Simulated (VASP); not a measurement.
# SnO: excitations by TDDFT

SnO, P4/nmm (no. 129), 4 atoms in the cell. HSE06, TDDFT by the Casida equation; PAW potentials Sn_d_GW, O_GW (PBE set).

Kernel: ladder with the hybrid's exchange.

## Input

INCAR.step1:
```
PREC = Accurate
ENCUT = 420
ISMEAR = 0
SIGMA = 0.02
EDIFF = 1E-5
LASPH = True
KPAR = 4
LWAVE = True
LCHARG = False
NBANDS = 40
```

INCAR.step2:
```
PREC = Accurate
ENCUT = 420
ISMEAR = 0
SIGMA = 0.02
EDIFF = 1E-7
LASPH = True
KPAR = 4
LWAVE = True
LCHARG = False
LOPTICS = True
ALGO = Normal
NBANDS = 40
NEDOS = 2000
CSHIFT = 0.1
GGA = PE
LHFCALC = True
HFSCREEN = 0.2
ISTART = 1
PRECFOCK = Fast
```

INCAR.step3:
```
PREC = Accurate
ENCUT = 420
ISMEAR = 0
SIGMA = 0.02
EDIFF = 1E-7
LASPH = True
KPAR = 4
LWAVE = False
LCHARG = False
ALGO = TDHF
NBANDS = 40
NBANDSO = 6
NBANDSV = 16
IBSE = 2
NBSEEIG = 4
LHARTREE = True
LADDER = True
LFXC = True
ENCUTGW = 150
GGA = PE
LHFCALC = True
HFSCREEN = 0.2
PRECFOCK = Normal
ANTIRES = 0
OMEGAMAX = 25
CSHIFT = 0.15
NOMEGA = 1000
ISTART = 1
```

KPOINTS:
```
Automatic mesh
0
Gamma
  4 4 4
  0 0 0
```

POSCAR:
```
SnO
1.0
    3.8136952200      0.0000000000      0.0000000000
    0.0000000000      3.8136952200      0.0000000000
    0.0000000000      0.0000000000      4.8869133000
Sn O
2 2
Direct
    0.5000000000      0.0000000000      0.7646261400
    0.0000000000      0.5000000000      0.2353738600
    0.0000000000      0.0000000000      0.0000000000
    0.5000000000      0.5000000000      0.0000000000
```

Commands (each step's output is kept before the next begins):
```
cat potpaw_PBE.64/Sn_d_GW/POTCAR potpaw_PBE.64/O_GW/POTCAR > POTCAR
cp INCAR.step1 INCAR
mpirun -np 4 vasp_std > vasp.out
cp INCAR.step2 INCAR
mpirun -np 4 vasp_std > vasp.out
cp INCAR.step3 INCAR
mpirun -np 4 vasp_std > vasp.out
```

## Result

- First bright excitation (eV): 2.71
- First excitation (eV): 2.71
- Mean energy of the absorption, weighted by Im ε (eV): 7.05

Dielectric function, mean of the diagonal:

| Energy (eV) | Real part | Imaginary part |
|---|---|---|
| 0.5 | 6.87 | 0.05 |
| 1.5 | 7.68 | 0.23 |
| 2.5 | 11.49 | 2.37 |
| 3.5 | 7.81 | 10.38 |
| 4.5 | 3.24 | 6.45 |
| 5.5 | -0.58 | 5.39 |
| 6.5 | -1.39 | 4.56 |
| 7.5 | -0.17 | 2.28 |
| 8.5 | -0.72 | 3.39 |
| 9.5 | -0.43 | 2.50 |
| 10.5 | -0.74 | 1.60 |
| 11.5 | 0.22 | 1.79 |
| 12.5 | -0.09 | 1.45 |
| 13.5 | -0.40 | 0.85 |
| 14.5 | 0.43 | 0.65 |
| 15.5 | 0.38 | 1.15 |
| 16.5 | 0.31 | 0.64 |
| 17.5 | -0.10 | 1.05 |
| 18.5 | 0.10 | 0.50 |
| 19.5 | 0.26 | 0.31 |

Lowest excitations:

| Energy (eV) | Strength as printed |
|---|---|
| 2.707 | 12.8 |
| 2.707 | 12.8 |
| 2.711 | 3.33 |
| 2.720 | 0 |
| 2.720 | 0 |
| 3.063 | 0 |
| 3.087 | 5.29 |
| 3.276 | 0 |

Make-up of the lowest excitation on this mesh, one of several of nearly equal energy, so its shares depend on the choice among them:

| k point | From band | To band | Share |
|---|---|---|---|
| 0.500 0.500 0.000 | 20 | 21 | 0.46 |
| 0.500 0.500 0.000 | 19 | 22 | 0.42 |
| 0.500 0.500 0.000 | 19 | 21 | 0.06 |
| 0.500 0.500 0.000 | 20 | 22 | 0.06 |
| 0.250 0.250 0.000 | 20 | 21 | 0.00 |
| -0.250 -0.250 0.000 | 20 | 21 | 0.00 |

The mean energy covers the spectrum up to 20 eV.

Limits: The 4×4×4 mesh is coarse for a spectrum: peaks stand apart that a denser mesh merges, and ε at zero frequency can be far too high; spin-orbit coupling is left out, which can matter with atoms this heavy; the pairs hold 6 valence and 16 conduction bands, and what lies beyond is missing from ε; ε and the spectrum are means over the tensor's diagonal, which can differ by direction here; spectra are compared up to 20 eV.

VASP 6.6.1 took 1931 s on 4 cores (Intel Xeon Platinum 8375C @ 2.90GHz (Ice Lake)), a shared host.
